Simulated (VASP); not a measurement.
# C on the N site in a supercell of GaN, part 7 of 17

Wanted: what C on the N site costs in GaN and how the lattice relaxes round it. The start is a cell from a database of measured crystal structures.

VASP 6.6.1, plane waves and PAW; the level of theory is named at each step.

So far. Step 7 (Reference Ga): The run ended after 13 ionic steps, 0.051 eV below its first step, once forces and stress met EDIFFG = -0.02. Step 7 (Reference Ga): Energy at zero smearing: -11.63623 eV.

The database entry behind the starting cell differs from later determinations by our own check (about 0.3 % short, ideal inner coordinate), so it need not match the best structure at ambient conditions.

### Step 8. Relaxing the defect (continued)

Level of this step: PBE; plane waves and PAW (Ga, C, N) (VASP).

Parts of OUTCAR (step 8):

```text
NELECT = 288

 ion  position               nearest neighbor table
   1  0.222  0.111  0.251-  37 1.96  61 1.96  55 1.99  59 2.01  23 3.21   5 3.24   7 3.24  17 3.25
                             9 3.25  13 3.25  24 3.25   3 3.25  26 3.25  20 3.26  19 3.26  25 3.28
   2  0.222  0.109  0.751-  62 1.98  38 1.98  56 2.02  60 2.03  23 3.20  25 3.22  24 3.22   6 3.23
                            26 3.23  18 3.24  20 3.24   8 3.24  14 3.25  10 3.26   4 3.26  19 3.27
   3  0.222  0.444  0.250-  55 1.97  63 1.98  57 1.98  39 2.03  20 3.24  27 3.24  28 3.24  21 3.24
                            22 3.24  19 3.24  13 3.25  15 3.25   5 3.25  11 3.25   9 3.25   1 3.25
   4  0.222  0.444  0.750-  64 1.98  58 1.98  40 1.99  56 2.00  19 3.22  20 3.24  27 3.24  28 3.24
                            21 3.24  22 3.24  14 3.25  16 3.25   6 3.25  12 3.25  10 3.25   2 3.26
   5  0.222  0.778  0.250-  59 1.98  57 1.98  65 1.98  41 1.99  21 3.24  22 3.24  24 3.24  29 3.24
                            30 3.24   1 3.24  23 3.24  17 3.25  15 3.25   7 3.25   3 3.25  11 3.25
   6  0.222  0.778  0.750-  60 1.93  58 1.98  66 1.98  42 1.99  23 3.21   2 3.23  22 3.24  21 3.24
                            24 3.24  29 3.24  30 3.24  18 3.25  16 3.25   8 3.25   4 3.25  12 3.25
   7  0.556  0.111  0.250-  61 1.97  43 1.97  65 1.98  67 1.98  29 3.24  30 3.24  31 3.24  32 3.24
                            26 3.24   1 3.24   9 3.25  11 3.25  15 3.25  13 3.25   5 3.25  25 3.26
   8  0.556  0.111  0.750-  62 1.98  66 1.98  68 1.98  44 1.99  25 3.17  29 3.24  30 3.24  31 3.24
                            32 3.24  26 3.24   2 3.24  10 3.25  12 3.25  16 3.25  14 3.25   6 3.25
   9  0.556  0.444  0.250-  69 1.98  63 1.98  45 1.99  61 2.01  26 3.24  33 3.24  34 3.24  27 3.24
                            28 3.24   7 3.25  15 3.25  17 3.25  11 3.25   3 3.25   1 3.25  25 3.29
  10  0.556  0.444  0.750-  70 1.98  64 1.98  46 1.99  62 1.99  25 3.21  26 3.24  33 3.24  34 3.24
                            27 3.24  28 3.24   8 3.25  16 3.25  18 3.25  12 3.25   4 3.25   2 3.26
  11  0.556  0.778  0.250-  63 1.98  71 1.98  65 1.98  47 1.99  27 3.24  28 3.24  35 3.24  36 3.24
                            29 3.24  30 3.24   7 3.25  13 3.25  17 3.25   9 3.25   3 3.25   5 3.25
  12  0.556  0.778  0.750-  64 1.98  72 1.98  66 1.98  48 1.99  27 3.24  28 3.24  35 3.24  36 3.24
                            29 3.24  30 3.24   8 3.25  14 3.25  18 3.25  10 3.25   4 3.25   6 3.25
  13  0.889  0.111  0.250-  49 1.93  55 1.95  71 1.98  67 1.98  19 3.23  35 3.24  36 3.24  31 3.24
[...]
71  0.778  0.889  0.188-  13 1.98  17 1.98  11 1.98  36 1.99
  72  0.778  0.889  0.688-  14 1.98  18 1.98  12 1.98  35 1.99

   k-points           NKPTS =      4   k-points in BZ     NKDIM =      4   number of bands    NBANDS=    194

 E-fermi :   3.1932

 k-point     1 :       0.0000    0.0000    0.0000
  band No.  band energies     occupation
    ...
    140       2.3170      2.00000
    141       2.3176      2.00000
    142       2.7131      2.00000
    143       2.9180      2.00000
    144       2.9190      2.00000
    145       4.2222      0.00000
    146       6.4445      0.00000
    147       6.5086      0.00000
    148       6.6284      0.00000
    149       7.1161      0.00000
    ...

  Total       -3.6770901     -3.9117127     -4.1692432     -0.1337403      0.0080102     -0.0066498
  in kB       -6.7832471     -7.2160629     -7.6911379     -0.2467151      0.0147768     -0.0122671
  external PRESSURE =      -7.2301493 kB  Pullay stress =       0.0000000 kB

 POSITION                                       TOTAL-FORCE (eV/Angst)
 -----------------------------------------------------------------------------------
      1.62255      0.93691      2.66476        -0.001815     -0.000773      0.016193
      1.62334      0.93481      7.89641         0.003851      0.007730     -0.000169
     -0.00104      3.73688      2.64394         0.000468      0.004711     -0.002064
     -0.00084      3.74778      7.91944        -0.000967     -0.000890     -0.004719
     -1.63261      6.56653      2.64432        -0.002247     -0.005107     -0.001162
     -1.62198      6.55958      7.91826        -0.001606     -0.001189     -0.000244
      4.86046      0.94424      2.64372         0.004180      0.002038      0.003706
      4.87112      0.93699      7.91788         0.000098      0.006263     -0.000636
      3.24893      3.73817      2.64398        -0.001468     -0.001669      0.004455
      3.24949      3.74869      7.91939        -0.000910     -0.006984     -0.003682
      1.62529      6.56134      2.64653        -0.000320      0.001527      0.005750
      1.62597      6.56054      7.91514        -0.003973      0.001090      0.000248
      8.12666      0.94348      2.64367         0.002905      0.000225      0.002401
      8.11710      0.93635      7.91766         0.004347      0.006018      0.005803
      6.49540      3.74940      2.63924        -0.003937      0.002778      0.003983
      6.49581      3.74851      7.91891         0.000095     -0.000582     -0.001875
      4.88413      6.56660      2.64412        -0.006450      0.000290     -0.005887
      4.87373      6.55983      7.91834        -0.001864      0.000736     -0.000029
      0.02275      1.86099      5.27527         0.001226      0.004831     -0.004123
     -0.00058      1.87263     10.54975        -0.000528      0.001640      0.000845
     -1.62238      4.68776      5.27787         0.011248      0.001722     -0.002546
     -1.62211      4.68723     10.56470        -0.004777      0.000013      0.000080
     -3.24505      7.52816      5.27448        -0.001343     -0.007128      0.004733
     -3.24589      7.49858     10.54995         0.001006     -0.001840      0.001351
[...]
-----------------------------------------------------------------------------------
    total drift:                               -0.013549     -0.021071     -0.190920

  FREE ENERGIE OF THE ION-ELECTRON SYSTEM (eV)
  ---------------------------------------------------
  free  energy   TOTEN  =      -432.7456076209 eV

  energy  without entropy=     -432.7456076209  energy(sigma->0) =     -432.74560762

[... 4 parts as in an earlier step ...]

[... 7 further parts left out ...]
```

Step by step:

```csv
step,energy less that of the first step (eV),largest force (eV/Å)
1,0.0000,2.5543
2,-0.5734,0.7063
3,-0.6062,0.4622
4,-0.6486,0.1868
5,-0.6489,0.1958
6,-0.6605,0.1156
7,-0.6625,0.1241
8,-0.6681,0.0746
9,-0.6685,0.0929
10,-0.6707,0.0417
11,-0.6708,0.0448
12,-0.6717,0.0327
13,-0.6717,0.0318
14,-0.6721,0.0332
15,-0.6721,0.0323
16,-0.6722,0.0185
```

The atoms that moved most (Å):

```
atom      dx      dy      dz  length
 N55   0.006   0.011  -0.085   0.086
Ga25  -0.056   0.006  -0.058   0.081
 C37   0.066  -0.011   0.021   0.070
 N56  -0.013   0.004   0.068   0.070
Ga19   0.061  -0.026  -0.016   0.068
 N49  -0.027   0.016   0.060   0.068
 N43   0.058  -0.002   0.021   0.062
 N61   0.013   0.036  -0.048   0.061
```

This step gave:

```yaml
electronic_cycles: 94
electrons: 288
free_energy_toten: -432.7456 eV
fermi_energy: 3.193 eV
```

Valence density in the ac plane at fractional y = 0.111, through the centre, with atoms of Ga and C and N within 0.45 Å of it. It is the smooth field of the valence electrons, not physical close to the nuclei.

Ten steps, logarithmic in the rise over the least value, from '_' (0.0 e/Å³) to '@' (3.5 e/Å³), each cell a mean:
```
++==--==++##%%@@@@%%**++==--==++##%%@@@@%%**++==--==++##@@@@@@%%**
++------++##@@@@@@%%**++------++##@@@@@@%%**++------++##@@@@@@%%**
--::::--==++##%%%%##++--::::--==++##%%%%##++--::::--==++##%%%%**++
--::::::--==++****++==--::::::--==++****++==--::::::--==++****++==
----------====----==------------====----==------------====----==--
============--__..--==============::__..--==============::__..--==
++++++++++==--::::--==++++++++++==--::----==++++++++++==--::----==
==++++++======----======++++++======----======++++++======----====
--======------::::------======----::::::::----======----::::::::--
----------::::::::::::--------::::::::::::::----------::::::::::::
----------============------------======----------------======----
==--======++********++====--====++**####**++==----====++**##****++
++======++**%%%%%%##**++======++##%%@@@@%%**++======++##@@@@@@%%**
==----==++**%%%%%%##**++==----++##@@@@@@%%**++----==++##@@@@@@%%**
--::::--==++######**++==--::--==++##%%%%##++--::::--==++##%%%%**++
--::::::--==++****++==--::::::--==++****++==--::::::--==++**++++==
----::----====----====----::----==------==------::----====----==--
============--__..--==============::__..--==============--__..--==
++++++++++==--::----==++++++++++==--::----==++++++++++==--::----==
==++++++======----======++++++======----======++++++======----====
--======----::::::::----======------::::::----======----::::::----
----------::::::::::::----------::::::::::::----------::::::::::::
------------======----------------======----------------======----
==------==++********++==------==++**##****++==----====++**##****++
```
Columns run along a (9.7 Å), rows up along c (10.6 Å). Atoms in or near the plane, at fractional coordinates: Ga at (0.22, 0.25), Ga at (0.22, 0.75), Ga at (0.55, 0.25), Ga at (0.56, 0.75), Ga at (0.89, 0.25), Ga at (0.89, 0.75), C at (0.22, 0.44), N at (0.22, 0.94), N at (0.56, 0.44), N at (0.56, 0.94), N at (0.89, 0.44), N at (0.89, 0.94).

The run ended after 16 ionic steps, 0.672 eV below its first step, once the forces on the free atoms met EDIFFG = -0.03.

The 4 first neighbours (Ga) lie 1.99 Å from the site in the perfect crystal and 1.96 Å on average from the atom on it after the relaxation (-1.4 %).

### Step 9. Partial density of one level

Band 144 lies 0.46 eV above the host's valence-band top and is filled at this k-point; by the alignment of the summary it is the level farthest from both edges.

The input, INCAR:

```
SYSTEM = Ga36CN35
PREC = Normal
ENCUT = 400
EDIFF = 1E-05
NELM = 120
ISMEAR = 0
SIGMA = 0.05
LREAL = Auto
ALGO = Fast
GGA = PE
NELECT = 288
NBANDS = 194
LWAVE = .FALSE.
LCHARG = .FALSE.
ISYM = 0
ISTART = 1
LPARD = .TRUE.
IBAND = 144
KPUSE = 1
LSEPB = .FALSE.
LSEPK = .FALSE.
```

The input, POSCAR:

```
Ga36CN35
1.0
    9.7424511399      0.0000000000      0.0000000000
   -4.8712255698      8.4372101820      0.0000000000
    0.0000000000      0.0000000000     10.5659880522
Ga C N
36 1 35
Direct
    0.2220673183      0.1110455081      0.2522020163
    0.2220235360      0.1107959514      0.7473423536
    0.2213455365      0.4429051721      0.2502312880
    0.2220126724      0.4441967820      0.7495223191
    0.2215643496      0.7782816603      0.2502670909
    0.2222433283      0.7774582852      0.7494098334
    0.5548517615      0.1119141622      0.2502101767
    0.5555160381      0.1110545503      0.7493743004
    0.5550110253      0.4430575026      0.2502349110
    0.5556912929      0.4443044810      0.7495171429
    0.5556591401      0.7776668066      0.2504766758
    0.5556812671      0.7775719020      0.7491153431
    0.8900608851      0.1118236799      0.2502059189
    0.8886577711      0.1109783107      0.7493530600
    0.8889055927      0.4443887003      0.2497862830
    0.8888946307      0.4442828953      0.7494722354
    0.8904703287      0.7782905495      0.2502480381
    0.8890008382      0.7774880204      0.7494174039
    0.1126201349      0.2205698573      0.4992685582
    0.1109150457      0.2219492641      0.9984634216
    0.1112758304      0.5556051030      0.4995149905
    0.1112725405      0.5555429716      0.9998783780
    0.1130454997      0.8922573248      0.4991939701
    0.1112059620      0.8887507867      0.9984818519
    0.4410292918      0.2206921948      0.4991826449
    0.4442215641      0.2220689551      0.9985382671
    0.4439515467      0.5544958889      0.4988533147
    0.4444690744      0.5555130340      0.0000304886
    0.4440877212      0.8894702717      0.4986077873
    0.4445424198      0.8888613982      0.9999629462
    0.7776526401      0.2220815403      0.4995186903
    0.7776057558      0.2220295829      0.9998478198
    0.7777801552      0.5556792577      0.4995250917
    0.7776681873      0.5555593182      0.9999077864
    0.7791377917      0.8894701147      0.4985996092
    0.7778254277      0.8888106682      0.9999495550
    0.2221422891      0.1111986761      0.4383060754
    0.2220223619      0.1109172180      0.9366200317
    0.2216958636      0.4458393842      0.4383436333
    0.2226709157      0.4450493500      0.9379298185
    0.2218097894      0.7758037436      0.4383325983
    0.2228101691      0.7773709145      0.9378597952
    0.5574838854      0.1118169901      0.4383283907
    0.5557219044      0.1105728359      0.9378388097
    0.5576249151      0.4459276107      0.4383530104
    0.5558335435      0.4451106295      0.9379433306
    0.5557645272      0.7778018340      0.4385826833
    0.5556257681      0.7777238441      0.9379693434
    0.8874256812      0.1117646312      0.4382892098
    0.8879691126      0.1105508293      0.9377964728
    0.8889865685      0.4444825569      0.4382642957
    0.8888682325      0.4443674127      0.9380898964
    0.8877812356      0.7758056899      0.4383212036
    0.8881631390      0.7773677060      0.9378713789
    0.1103140345      0.2226631594      0.1850861683
    0.1099730744      0.2229622348      0.6901952551
    0.1112093857      0.5555531441      0.1880587539
    0.1109590833      0.5552703946      0.6883748326
    0.1107001160      0.8876755234      0.1850951284
    0.1102165814      0.8866588670      0.6901271463
    0.4454216421      0.2227533887      0.1851414150
    0.4462321114      0.2230740573      0.6901569760
    0.4443525972      0.5553891677      0.1884433172
    0.4444146894      0.5554132622      0.6879426879
    0.4445459900      0.8888991198      0.1884018916
    0.4445898924      0.8886573549      0.6877648230
    0.7775871331      0.2221032973      0.1880302653
    0.7777250952      0.2222204342      0.6883310793
    0.7777719388      0.5555322344      0.1880686608
    0.7778728099      0.5553040808      0.6883955753
    0.7779434345      0.8888048762      0.1883877750
    0.7777882271      0.8886414147      0.6877478793
```

The input, KPOINTS:

```
Automatic mesh
0
Gamma
2 2 1
0 0 0
```

The projector-augmented-wave data sets are Ga, C and N (PBE family, release 64).

The run starts from files that an earlier step left in the folder.

Launch:

```bash
$ export OMP_NUM_THREADS=5
$ mpirun -np 1 vasp_std
```

Log:

```text
[banner, memory and clock lines left out]
running    1 mpi-ranks, on    1 nodes
 distrk:  each k-point on    1 cores,    1 groups
 distr:  one band on    1 cores,    1 groups
 Offloading initialized ...    1 GPUs detected
 POSCAR found type information on POSCAR GaC N
 POSCAR found :  3 types and      72 ions
 LDA part: xc-table for (Slater+PW92), standard interpolation
 found WAVECAR, reading the header
 POSCAR, INCAR and KPOINTS ok, starting setup
 FFT: planning ... GRIDC
 FFT: planning ... GRID_SOFT
 FFT: planning ... GRID
 reading WAVECAR
 the WAVECAR file was read successfully
Calculating partial charge density.
NBMOD not found, set to   1
Use   1 KPOINTS:            1

*****************************************************
* Parameters from pardens
*****************************************************

NBMOD is set to   1
Selected bands:   144
Selected     1 kpoints to calculate charge density.
Selected k-points:     1
Calculating partial charge density only with a part of the kpoint set.
This may change the weights of the k-points.
So I hope you know, what you are doing.
k-point no.    1; bands inside the range    1
 144
Finished calculating partial charge density.
VASP will stop now.
```

It took 5.8 s on 1 × NVIDIA H100 80GB HBM3, 81559 MiB with 1 MPI rank of AMD EPYC 7R13 (Zen 3), card shared with another run, shared host.

OUTCAR, selected parts (step 9):

```text
NELECT = 288

 ion  position               nearest neighbor table
   1  0.222  0.111  0.252-  37 1.97  61 2.01  59 2.01  55 2.01  23 3.20  25 3.20  19 3.20  17 3.24
                             3 3.24   7 3.24  13 3.24   9 3.24   5 3.24  26 3.27  20 3.27  24 3.27
   2  0.222  0.111  0.747-  60 1.99  56 1.99  62 1.99  38 2.00  23 3.21  25 3.21  19 3.21  18 3.25
                             8 3.25  24 3.25   4 3.25   6 3.25  14 3.25  20 3.25  26 3.25  10 3.25
   3  0.221  0.443  0.250-  55 1.98  39 1.99  57 1.99  63 1.99  13 3.23  27 3.23  19 3.23  21 3.24
                             1 3.24  22 3.24  28 3.25  15 3.25  20 3.25   9 3.25  11 3.26   5 3.27
   4  0.222  0.444  0.750-  56 1.97  58 1.98  64 1.99  40 1.99  20 3.23  21 3.24  22 3.24  27 3.24
                            28 3.24   6 3.25  16 3.25  14 3.25   2 3.25  19 3.25  12 3.25  10 3.25
   5  0.222  0.778  0.250-  59 1.98  41 1.99  57 1.99  65 1.99  17 3.23  29 3.23  23 3.23  21 3.24
                             1 3.24  22 3.25  30 3.25  15 3.25  24 3.25   7 3.25  11 3.26   3 3.27
   6  0.222  0.777  0.749-  60 1.97  58 1.98  66 1.99  42 1.99  24 3.23  21 3.24  22 3.24  29 3.24
                            30 3.24   4 3.25  18 3.25  16 3.25  12 3.25   8 3.25   2 3.25  23 3.25
   7  0.555  0.112  0.250-  61 1.98  43 1.99  67 1.99  65 1.99   9 3.23  29 3.23  25 3.23  31 3.24
                             1 3.24  32 3.25  30 3.25  26 3.25  15 3.25   5 3.25  11 3.26  13 3.27
   8  0.556  0.111  0.749-  62 1.97  68 1.98  66 1.99  44 1.99  26 3.23  31 3.24  32 3.24  29 3.24
                            30 3.24  10 3.25  14 3.25  16 3.25   2 3.25   6 3.25  12 3.25  25 3.25
   9  0.555  0.443  0.250-  61 1.98  45 1.99  69 1.99  63 1.99   7 3.23  27 3.23  25 3.23  33 3.24
                             1 3.24  34 3.24  28 3.24  15 3.25  26 3.25   3 3.25  11 3.26  17 3.27
  10  0.556  0.444  0.750-  62 1.97  70 1.98  64 1.99  46 1.99  26 3.23  33 3.24  34 3.24  27 3.24
                            28 3.24   8 3.25  16 3.25  18 3.25  12 3.25  25 3.25   2 3.25   4 3.25
  11  0.556  0.778  0.250-  63 1.99  71 1.99  65 1.99  47 1.99  29 3.23  35 3.23  27 3.23  28 3.24
                            36 3.24  30 3.24  13 3.26   9 3.26   5 3.26  17 3.26   3 3.26   7 3.26
  12  0.556  0.778  0.749-  64 1.98  72 1.98  66 1.98  48 2.00  27 3.25  36 3.25  14 3.25  28 3.25
                            10 3.25  30 3.25  18 3.25   6 3.25   4 3.25   8 3.25  35 3.25  29 3.25
  13  0.890  0.112  0.250-  55 1.98  49 1.99  67 1.99  71 1.99  35 3.23   3 3.23  19 3.23  31 3.24
[...]
71  0.778  0.889  0.188-  11 1.99  36 1.99  13 1.99  17 1.99
  72  0.778  0.889  0.688-  12 1.98  14 1.99  18 1.99  35 2.00

[... 5 parts as in an earlier step ...]

[... 1 further part left out ...]
```

Partial charge density in the ac plane at fractional y = 0.111, through the centre, with atoms of Ga and C and N within 0.45 Å of it. It is the smooth field of the valence electrons, not physical close to the nuclei.

Ten steps, logarithmic in the rise over the least value, from '0' (-0.01 Å⁻³) to '9' (0.35 Å⁻³), each cell a mean:
```
222222322322222223223222222232332
222222323322222234333222222232332
222222222222222222222222222222222
222222222222222222222222222222222
222222222222222222222222222222222
222222222222222222222222222222222
222222222222222222222222222222222
222222222223322222222222222222222
222222222222222222222222222222222
222222222222222222222222222222222
222344322344332222222222222222222
223456534666532244324432223432343
414578978987541468767642225676785
404578979987540468778652325787885
223456624665432345335432223442354
222344322443322222222222222322222
222222222222222222222222222222222
222222222222222222222222222222222
222222222223322222222222222222222
222222222223322222222222222222222
222222222222222222222222222222222
222222222222222222222222222222222
222222222222222222222222222222222
222222222222222222222222222222222
```
Columns run along a (9.7 Å), rows up along c (10.6 Å). Atoms in or near the plane, at fractional coordinates: Ga at (0.22, 0.25), Ga at (0.22, 0.75), Ga at (0.55, 0.25), Ga at (0.56, 0.75), Ga at (0.89, 0.25), Ga at (0.89, 0.75), C at (0.22, 0.44), N at (0.22, 0.94), N at (0.56, 0.44), N at (0.56, 0.94), N at (0.89, 0.44), N at (0.89, 0.94).

### Step 10. Putting the energies together

This step: point defect, PBE; plane waves and PAW (VASP 6.6.1).

This step runs nothing: it gathers the runs above.

This step gave:

```yaml
gap_of_the_perfect_supercell_on_its_mesh: 1.616 eV
dielectric_constant_in_the_correction: 12.21
host_formation_enthalpy: -0.4800 eV/atom
```

Levels and occupations at the first k-point; a full level shows 1, which is two electrons in a run without spin and one in a spin channel. The single-particle levels (eV, zero at the valence-band top of the host):

```
        conduction bottom  valence top
q = -1               1.62         0.00
```

```csv
,occupation,energy (eV)
q = -1,1,0.46
q = -1,1,0.46
```

The formation energy is the energy of the relaxed defect cell less that of the perfect cell, with each removed atom booked to its reference and each added atom taken from it. For charge q, q times the Fermi level (the perfect cell's valence-band top plus E_F) and an image-charge term are added.

References, in eV an atom: C -9.099 (crystal Fd-3m), N -8.304 (N2 molecule) and Ga -2.909 (crystal Cmce). They were run at the supercell's cutoff and functional, without U, and count both elements from their own phases.

By charge state:

```
charge  formation energy, Fermi level at the valence-band top (eV)  of which image charge (eV)  shift of the far core potentials (eV)  moment (μB)  largest move from the displaced start (Å)
    -1                                                       3.864                       0.122                                 -0.077      no spin                                       0.09
```

The potential shift aligns the single-particle levels and is not added to the energies; levels within 0.4 eV of an edge, or in cells whose shift exceeds 0.2 eV, are left out, since at this cell size they may be band states; some may be the defect's own.

(Continued in part 8 of 17.)

[Lines on the potential files, build, host, timing and source positions are cut from VASP's logs without a mark.]

[Logs are printed without paths, hosts, clocks, repeated set-up lines and the standing remarks that a program may print on its own settings, such as how far it seeks lower states.]

[Hosts, paths, dates, database ids (printed as entryN), source tags and the programs' standing remarks are cut or masked in the printed files.]

[In band tables of VASP the shares of atoms and orbitals are scaled to a sum of 1 inside the atoms' spheres.]

[Runs that stopped without an error message from VASP are left out.]
